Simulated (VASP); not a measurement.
# Cu: relaxation of the cell

Cu, Fm-3m (no. 225), 1 atom in the cell. LDA; PAW potentials Cu (LDA set).

## Input

INCAR.step1:
```
SYSTEM = Cu
ALGO     = Normal         ! electronic algorithm
EDIFF    = 1E-8           ! SCF threshold, eV
EDIFFG   = -0.005         ! ionic threshold
ENCUT    = 530            ! plane-wave cutoff, eV
GGA      = CA             ! functional
IBRION   = 2              ! ionic algorithm
ISIF     = 3              ! what is computed and relaxed
ISMEAR   = 1              ! smearing method
KPAR     = 2            
LASPH    = .TRUE.         ! aspherical terms in the spheres
LCHARG   = .FALSE.        ! write CHGCAR
LREAL    = .FALSE.        ! projectors in reciprocal space
LWAVE    = .FALSE.        ! write WAVECAR
NELM     = 120            ! most SCF steps
NSW      = 60             ! ionic steps
PREC     = Accurate       ! precision mode
SIGMA    = 0.1            ! smearing width, eV
```

INCAR.step2, as INCAR.step1 but for:
```
- EDIFFG = -0.005
+ EDIFFG = -0.001
```

KPOINTS:
```
k-points
0
Gamma
  19 19 19
```

POSCAR.step1:
```
Cu
1.0
    0.0000000000      1.8075000000      1.8075000000
    1.8075000000      0.0000000000      1.8075000000
    1.8075000000      1.8075000000      0.0000000000
Cu
1
Direct
    0.0000000000      0.0000000000      0.0000000000
```

Commands (each step's output is kept before the next begins):
```
cat potpaw_LDA.64/Cu/POTCAR > POTCAR
cp INCAR.step1 INCAR
cp POSCAR.step1 POSCAR
mpirun -np 2 vasp_std > vasp.out
cp CONTCAR POSCAR
cp INCAR.step2 INCAR
mpirun -np 2 vasp_std > vasp.out
```

## Result

- Volume (A^3): 10.931
- Pressure left (GPa): 0.01
- Ionic steps: 6
- SCF steps in all: 54

Ionic steps:

| Step | Energy (eV) | Volume (A^3/atom) | Pressure (GPa) | SCF steps |
|---|---|---|---|---|
| 1 | -4.67149 | 11.8104 | -11.82 | 13 |
| 2 | -4.68870 | 10.3833 | 10.83 | 10 |
| 3 | -4.70637 | 10.9376 | -0.07 | 9 |
| 4 | -4.70623 | 10.9376 | -0.12 | 12 |
| 5 | -4.70624 | 10.9250 | 0.08 | 5 |
| 6 | -4.70624 | 10.9308 | 0.01 | 5 |

The volume after each pass is 10.9376, 10.9308 A^3/atom.

VASP 6.6.1 took 51 s on 2 cores (Intel Xeon Platinum 8259CL @ 2.50GHz (Skylake/Cascade Lake)), a shared host.
